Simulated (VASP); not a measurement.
# Vibrations of NiI2 at several levels of theory, part 2 of 2

How much do the zone-centre frequencies of NiI2 depend on the functional? The starting structure is a cell with measured lattice constants from the literature and the atomic positions of a computed structure of the Materials Project. These runs hold a net moment, 2.0 μB a cell; experiment finds antiferromagnetic order in this phase at low temperature (arxiv:2307.10686), so these aren't the modes of its ground state.

VASP 6.6.1.

Results so far: LDA+U (Ni d 6.2 eV) A2u 189.8 cm⁻¹.

## (3) Modes with LDA+U (Ni d 6.2 eV) at the measured cell

Level of this step: LDA, DFT+U (Ni d 6.2 eV), spin-polarised from a ferromagnetic start; plane waves and PAW (I, Ni) (VASP).

The atoms were first relaxed in the fixed cell, in a run that isn't shown.

INCAR reads:

```
SYSTEM = NiI2
PREC = Accurate
ENCUT = 450
EDIFF = 1E-08
NELM = 100
ISMEAR = 0
SIGMA = 0.03
LREAL = .FALSE.
ALGO = Normal
GGA = CA
NBANDS = 20
ISPIN = 2
MAGMOM = 0 0 1
LDAU = .TRUE.
LDAUTYPE = 2
LDAUL = -1 2
LDAUU = 0 6.2
LDAUJ = 0 0
LDAUPRINT = 1
LASPH = .TRUE.
LMAXMIX = 4
LORBIT = 11
LWAVE = .FALSE.
LCHARG = .FALSE.
KPAR = 8
IBRION = 6
NFREE = 2
POTIM = 0.015
NSW = 1
ISIF = 2
```

POSCAR reads:

```
NiI2
1.0
   -3.9280000926      0.0000000000      0.0000000000
    1.9640000463     -3.4017478663      0.0000000000
    1.9640000463      1.1339159554      6.6028330000
I Ni
2 1
Direct
    0.4833424428      0.7416712214      0.2250136642
    0.5166575572      0.2583287786      0.7749863358
    0.0000000000      0.0000000000      0.0000000000
```

KPOINTS reads:

```
Automatic mesh
0
Gamma
10 10 10
0 0 0
```

The projector-augmented-wave data sets are I and Ni (LDA family, release 64).

Launch:

```console
$ mpirun -np 8 vasp_std
```

The program printed:

```text
[banner, memory and clock lines left out]
running    8 mpi-ranks, on    1 nodes
[...]
[... a notice as in an earlier step ...]

 LDA part: xc-table for (Slater(with rela. corr.)+CA(PZ))
 , standard interpolation
 POSCAR, INCAR and KPOINTS ok, starting setup
[...]
entering main loop
       N       E                     dE             d eps       ncg     rms          rms(c)
DAV:   1     0.138024706473E+03    0.13802E+03   -0.88269E+03  9296   0.936E+02
DAV:   2     0.482461122820E+01   -0.13320E+03   -0.12781E+03 10092   0.216E+02
DAV:   3    -0.683806644231E+01   -0.11663E+02   -0.11457E+02 11216   0.754E+01
DAV:   4    -0.713529160326E+01   -0.29723E+00   -0.29702E+00 12688   0.118E+01
[...]
DAV:  19    -0.825800141946E+01   -0.87935E-07   -0.16591E-07 13012   0.651E-03    0.102E-03
DAV:  20    -0.825800146659E+01   -0.47127E-07   -0.11870E-07 12480   0.569E-03    0.927E-04
DAV:  21    -0.825800146932E+01   -0.27294E-08   -0.31689E-08  7468   0.136E-03
   1 F= -.82580015E+01 E0= -.82580015E+01  d E =-.197814E-14  mag=     2.0000
[... from here on, the cycles between the ionic steps are left out ...]
   2 F= -.82577585E+01 E0= -.82577585E+01  d E =-.202202E-14  mag=     2.0000
   3 F= -.82577585E+01 E0= -.82577585E+01  d E =-.202182E-14  mag=     2.0000
   4 F= -.82574513E+01 E0= -.82574513E+01  d E =-.199047E-15  mag=     2.0000
   5 F= -.82574460E+01 E0= -.82574460E+01  d E =-.284720E-13  mag=     2.0000
   6 F= -.82575481E+01 E0= -.82575481E+01  d E =-.203621E-14  mag=     2.0000
   7 F= -.82575481E+01 E0= -.82575481E+01  d E =-.203653E-14  mag=     2.0000
   8 F= -.82573553E+01 E0= -.82573553E+01  d E =-.295575E-14  mag=     2.0000
   9 F= -.82573552E+01 E0= -.82573552E+01  d E =-.295353E-14  mag=     2.0000
 Finite differences progress:
  Degree of freedom:   4/  4
  Displacement:        2/  2
  Total:               8/  8
```

Elapsed: 9.7 min, on 8 MPI ranks of Intel Xeon Platinum 8259CL at 2.50GHz (Skylake/Cascade Lake), shared host; peak memory 13 GiB; 77 min of CPU time.

OUTCAR, selected parts (step 3):

```text
  Total       -1.2965100     -1.2965100     -0.3828380     -0.0000000      0.0000000      0.0000000
  in kB      -23.5441230    -23.5441230     -6.9521914     -0.0000000      0.0000000      0.0000000
  external PRESSURE =     -18.0134792 kB  Pullay stress =       0.0000000 kB

 POSITION                                       TOTAL-FORCE (eV/Angst)
 -----------------------------------------------------------------------------------
     -0.00000     -2.26783      1.48573        -0.000000      0.000000     -0.042148
      0.00000     -0.00000      5.11711        -0.000000      0.000000     -0.043403
      0.00000     -0.00000     -0.01500         0.000000     -0.000000      0.085550
 -----------------------------------------------------------------------------------
    total drift:                                0.000028      0.000013      0.001062

  FREE ENERGIE OF THE ION-ELECTRON SYSTEM (eV)
  ---------------------------------------------------
  free  energy   TOTEN  =        -8.2573552481 eV

  energy  without entropy=       -8.2573552481  energy(sigma->0) =       -8.25735525

 magnetization (x)
# of ion       s       p       d       tot
------------------------------------------
    1        0.009   0.169   0.001   0.179
    2        0.009   0.169   0.001   0.179
    3        0.003   0.003   1.449   1.455
--------------------------------------------------
tot          0.021   0.340   1.451   1.812

[... 1 part as in an earlier step ...]

[... 2 further parts left out ...]
[key lines of the parts left out:]
E-fermi :   4.2976
```

The last energy, forces and stress in OUTCAR belong to the last displaced cell, not to that of POSCAR.

With LDA+U (Ni d 6.2 eV) at the measured cell the modes are A2u 180.2, Eu 151.3, A1g 122.4, Eg 70.5 cm⁻¹; the largest shift is -13.1 cm⁻¹, in Eu, from LDA+U (Ni d 6.2 eV).

## (4) Modes with PBEsol+U (Ni d 6.2 eV)

PBEsol restores the gradient expansion of exchange and is tuned for the cells of solids. The cell comes from a relaxation at this level, not shown (88.93 Å³).

Changes to INCAR since step 3:

```diff
@@ -9,3 +9,3 @@
 ALGO = Normal
-GGA = CA
+GGA = PS
 NBANDS = 20
```

POSCAR reads:

```
NiI2
1.0
   -3.8995409692      0.0000000000      0.0000000000
    1.9497704846     -3.3771015424      0.0000000000
    1.9497704846      1.1257005141      6.7527939446
I Ni
2 1
Direct
    0.4848016411      0.7424008205      0.2272024616
    0.5151983589      0.2575991795      0.7727975384
    0.0000000000      0.0000000000      0.0000000000
```

KPOINTS is that of step 3.

The projector-augmented-wave data sets are I and Ni (PBE family, release 64).

Launch:

```console
$ mpirun -np 8 vasp_std
```

The program printed:

```text
[banner, memory and clock lines left out]
running    8 mpi-ranks, on    1 nodes
[...]
[... a notice as in an earlier step ...]

|                                                                             |
|               ----> ADVICE to this user running VASP <----                  |
|                                                                             |
|     You enforced a specific xc type in the INCAR file but a different       |
|     [... a line on the potential file left out ...]
|     I HOPE YOU KNOW WHAT YOU ARE DOING!                                     |
|                                                                             |

 LDA part: xc-table for (Slater+PW92), standard interpolation
 POSCAR, INCAR and KPOINTS ok, starting setup
[...]
entering main loop
       N       E                     dE             d eps       ncg     rms          rms(c)
DAV:   1     0.137367847458E+03    0.13737E+03   -0.88096E+03  9296   0.935E+02
DAV:   2     0.547543746167E+01   -0.13189E+03   -0.12646E+03 10064   0.214E+02
DAV:   3    -0.593812228815E+01   -0.11414E+02   -0.11223E+02 11196   0.741E+01
DAV:   4    -0.622529978725E+01   -0.28718E+00   -0.28699E+00 12664   0.114E+01
[...]
DAV:  19    -0.759974428993E+01   -0.33112E-06   -0.78367E-07 12244   0.160E-02    0.237E-03
DAV:  20    -0.759974434283E+01   -0.52904E-07   -0.20038E-07 11380   0.436E-03    0.129E-03
DAV:  21    -0.759974434239E+01    0.44224E-09   -0.22592E-08  8944   0.316E-03
   1 F= -.75997443E+01 E0= -.75997443E+01  d E =-.932607E-17  mag=     2.0000
[... from here on, the cycles between the ionic steps are left out ...]
   2 F= -.75995003E+01 E0= -.75995003E+01  d E =-.848957E-17  mag=     2.0000
   3 F= -.75994992E+01 E0= -.75994992E+01  d E =-.848977E-17  mag=     2.0000
   4 F= -.75991869E+01 E0= -.75991869E+01  d E =-.351778E-17  mag=     2.0000
   5 F= -.75991982E+01 E0= -.75991982E+01  d E =-.378841E-16  mag=     2.0000
   6 F= -.75992750E+01 E0= -.75992750E+01  d E =-.960195E-17  mag=     2.0000
   7 F= -.75992750E+01 E0= -.75992750E+01  d E =-.959787E-17  mag=     2.0000
   8 F= -.75990616E+01 E0= -.75990616E+01  d E =-.186463E-16  mag=     2.0000
   9 F= -.75990616E+01 E0= -.75990616E+01  d E =-.186382E-16  mag=     2.0000
 Finite differences progress:
  Degree of freedom:   4/  4
  Displacement:        2/  2
  Total:               8/  8
```

Wall time 11 min (8 MPI ranks); peak memory 14 GiB.

OUTCAR, selected parts (step 4):

```text
  Total       -0.0048702     -0.0048702      0.0143488      0.0000000     -0.0000000      0.0000000
  in kB       -0.0877437     -0.0877437      0.2585140      0.0000000     -0.0000000      0.0000000
  external PRESSURE =       0.0276755 kB  Pullay stress =       0.0000000 kB

 POSITION                                       TOTAL-FORCE (eV/Angst)
 -----------------------------------------------------------------------------------
     -0.00000     -2.25140      1.53425        -0.000000      0.000000     -0.045183
      0.00000     -0.00000      5.21854         0.000000      0.000000     -0.045843
      0.00000      0.00000     -0.01500         0.000000     -0.000000      0.091026
 -----------------------------------------------------------------------------------
    total drift:                                0.000008      0.000003      0.000103

  FREE ENERGIE OF THE ION-ELECTRON SYSTEM (eV)
  ---------------------------------------------------
  free  energy   TOTEN  =        -7.5990615812 eV

  energy  without entropy=       -7.5990615812  energy(sigma->0) =       -7.59906158

 magnetization (x)
# of ion       s       p       d       tot
------------------------------------------
    1        0.009   0.145   0.001   0.155
    2        0.009   0.145   0.001   0.155
    3        0.004   0.002   1.532   1.539
--------------------------------------------------
tot          0.023   0.292   1.534   1.849

[... 1 part as in an earlier step ...]

[... 2 further parts left out ...]
[key lines of the parts left out:]
E-fermi :   4.3322
```

With PBEsol+U (Ni d 6.2 eV) the modes are A2u 186.0, Eu 154.0, A1g 120.5, Eg 69.9 cm⁻¹; the largest shift is -10.4 cm⁻¹, in Eu, from LDA+U (Ni d 6.2 eV).

## (5) Modes with PBE+U (Ni d 6.2 eV)

PBE, the usual starting point, adds the gradient of the density. The cell comes from a relaxation at this level, not shown (103.44 Å³).

Changes to INCAR since step 4:

```diff
@@ -9,3 +9,3 @@
 ALGO = Normal
-GGA = PS
+GGA = PE
 NBANDS = 20
```

POSCAR reads:

```
NiI2
1.0
   -4.0032592865      0.0000000000      0.0000000000
    2.0016296433     -3.4669242400      0.0000000000
    2.0016296433      1.1556414133      7.4532677770
I Ni
2 1
Direct
    0.4733375365      0.7366687682      0.2100063047
    0.5266624635      0.2633312318      0.7899936953
    0.0000000000      0.0000000000      0.0000000000
```

KPOINTS is that of step 4.

Launch:

```console
$ mpirun -np 8 vasp_std
```

The program printed:

```text
[banner, memory and clock lines left out]
running    8 mpi-ranks, on    1 nodes
[...]
[... a notice as in an earlier step ...]

 LDA part: xc-table for (Slater+PW92), standard interpolation
 POSCAR, INCAR and KPOINTS ok, starting setup
[...]
entering main loop
       N       E                     dE             d eps       ncg     rms          rms(c)
DAV:   1     0.138750235724E+03    0.13875E+03   -0.86670E+03  9296   0.909E+02
DAV:   2     0.715028906417E+01   -0.13160E+03   -0.12632E+03 10284   0.208E+02
DAV:   3    -0.465968741535E+01   -0.11810E+02   -0.11607E+02 11184   0.732E+01
DAV:   4    -0.496696046924E+01   -0.30727E+00   -0.30711E+00 12720   0.115E+01
[...]
DAV:  21    -0.669225698550E+01   -0.19056E-06   -0.36230E-07 12148   0.866E-03    0.139E-03
DAV:  22    -0.669225700727E+01   -0.21767E-07   -0.73535E-08 11428   0.304E-03    0.610E-04
DAV:  23    -0.669225699927E+01    0.79945E-08   -0.91188E-09  6848   0.144E-03
   1 F= -.66922570E+01 E0= -.66922570E+01  d E =-.101396E-11  mag=     2.0000
[... from here on, the cycles between the ionic steps are left out ...]
   2 F= -.66920676E+01 E0= -.66920676E+01  d E =-.703868E-13  mag=     2.0000
   3 F= -.66920679E+01 E0= -.66920679E+01  d E =-.703837E-13  mag=     2.0000
   4 F= -.66917668E+01 E0= -.66917668E+01  d E =-.350897E-11  mag=     2.0000
   5 F= -.66917716E+01 E0= -.66917716E+01  d E =-.426230E-12  mag=     2.0000
   6 F= -.66919028E+01 E0= -.66919028E+01  d E =-.102079E-11  mag=     2.0000
   7 F= -.66919028E+01 E0= -.66919028E+01  d E =-.102130E-11  mag=     2.0000
   8 F= -.66916352E+01 E0= -.66916352E+01  d E =-.185420E-11  mag=     2.0000
   9 F= -.66916352E+01 E0= -.66916352E+01  d E =-.185023E-11  mag=     2.0000
 Finite differences progress:
  Degree of freedom:   4/  4
  Displacement:        2/  2
  Total:               8/  8
```

Run time: 13 min. Hardware: 8 MPI ranks; peak memory 16 GiB; 1.7 h of CPU time.

Parts of OUTCAR (step 5):

```text
  Total        0.0109052      0.0109052      0.0233978     -0.0000000     -0.0000000      0.0000000
  in kB        0.1689039      0.1689039      0.3623932     -0.0000000     -0.0000000      0.0000000
  external PRESSURE =       0.2334003 kB  Pullay stress =       0.0000000 kB

 POSITION                                       TOTAL-FORCE (eV/Angst)
 -----------------------------------------------------------------------------------
     -0.00000     -2.31128      1.56523        -0.000000      0.000000     -0.041302
      0.00000     -0.00000      5.88803        -0.000000      0.000000     -0.041103
      0.00000     -0.00000     -0.01500         0.000000     -0.000000      0.082405
 -----------------------------------------------------------------------------------
    total drift:                               -0.000000     -0.000001      0.000825

  FREE ENERGIE OF THE ION-ELECTRON SYSTEM (eV)
  ---------------------------------------------------
  free  energy   TOTEN  =        -6.6916351765 eV

  energy  without entropy=       -6.6916351764  energy(sigma->0) =       -6.69163518

 magnetization (x)
# of ion       s       p       d       tot
------------------------------------------
    1        0.008   0.126   0.000   0.134
    2        0.008   0.126   0.000   0.134
    3        0.006   0.002   1.598   1.606
--------------------------------------------------
tot          0.023   0.253   1.599   1.875

[... 1 part as in an earlier step ...]

[... 2 further parts left out ...]
[key lines of the parts left out:]
E-fermi :   2.8001
```

With PBE+U (Ni d 6.2 eV) the modes are A2u 177.0, Eu 134.3, A1g 112.9, Eg 61.9 cm⁻¹; the largest shift is -30.1 cm⁻¹, in Eu, from LDA+U (Ni d 6.2 eV).

## (6) Comparison

```csv
run,A2u,Eu,A1g,Eg,core minutes
LDA+U (Ni d 6.2 eV),189.8,164.4,128.3,75.9,70.3
LDA+U (Ni d 6.2 eV) at the measured cell,180.2,151.3,122.4,70.5,77.3
PBEsol+U (Ni d 6.2 eV),186.0,154.0,120.5,69.9,87.7
PBE+U (Ni d 6.2 eV),177.0,134.3,112.9,61.9,103.0
```

Modes are in cm⁻¹, degenerate ones as one, matched between runs by symmetry and order. A number in brackets counts the listed modes of one symmetry from the lowest. The symmetry labels come from an automatic analysis and can be wrong where levels nearly coincide. Core minutes are wall time times ranks of the run shown, on a shared host.

## (7) What came out

```
A2u, LDA+U (Ni d 6.2 eV)                      : 189.8 cm⁻¹
Eg, LDA+U (Ni d 6.2 eV)                       : 75.9 cm⁻¹
A2u, LDA+U (Ni d 6.2 eV) at the measured cell : 180.2 cm⁻¹
Eg, LDA+U (Ni d 6.2 eV) at the measured cell  : 70.5 cm⁻¹
A2u, PBEsol+U (Ni d 6.2 eV)                   : 186.0 cm⁻¹
Eg, PBEsol+U (Ni d 6.2 eV)                    : 69.9 cm⁻¹
A2u, PBE+U (Ni d 6.2 eV)                      : 177.0 cm⁻¹
Eg, PBE+U (Ni d 6.2 eV)                       : 61.9 cm⁻¹
```

What this shows: On the cells relaxed at each level, the A2u mode of NiI2, the highest of the listed ones in the run with LDA+U (Ni d 6.2 eV), lies between 177 cm⁻¹ (PBE+U (Ni d 6.2 eV)) and 190 cm⁻¹ (LDA+U (Ni d 6.2 eV)). On the cells relaxed at each level, the Eg mode of NiI2, the lowest of the listed ones in the run with LDA+U (Ni d 6.2 eV), lies between 61.9 cm⁻¹ (PBE+U (Ni d 6.2 eV)) and 75.9 cm⁻¹ (LDA+U (Ni d 6.2 eV)). Taking the measured cell, +7.3 % in volume, instead of the one relaxed with LDA+U (Ni d 6.2 eV) moves Eu by -13.1 cm⁻¹. Experiment finds antiferromagnetic order in this phase at low temperature (arxiv:2307.10686); these runs are ferromagnetic, which can change the modes and the gap. The bonds form layers, and these levels lack the dispersion that acts between them, which bears on the cells and on modes in which layers move against each other. The relaxed cells differ from the measured one by up to 13 % along an edge (PBE+U (Ni d 6.2 eV)), so the modes are those of cells that far off. The frequencies are harmonic, and the splitting of polar modes by their long-range field is left out. Further runs on this material are not shown.

[Lines on the potential files, build, host, timing and source positions are cut from VASP's logs without a mark.]

[Logs are printed without paths, hosts, clocks, repeated set-up lines and the standing remarks that a program may print on its own settings, such as how far it seeks lower states.]

[Hosts, paths, dates, database ids (printed as entryN), source tags and the programs' standing remarks are cut or masked in the printed files.]
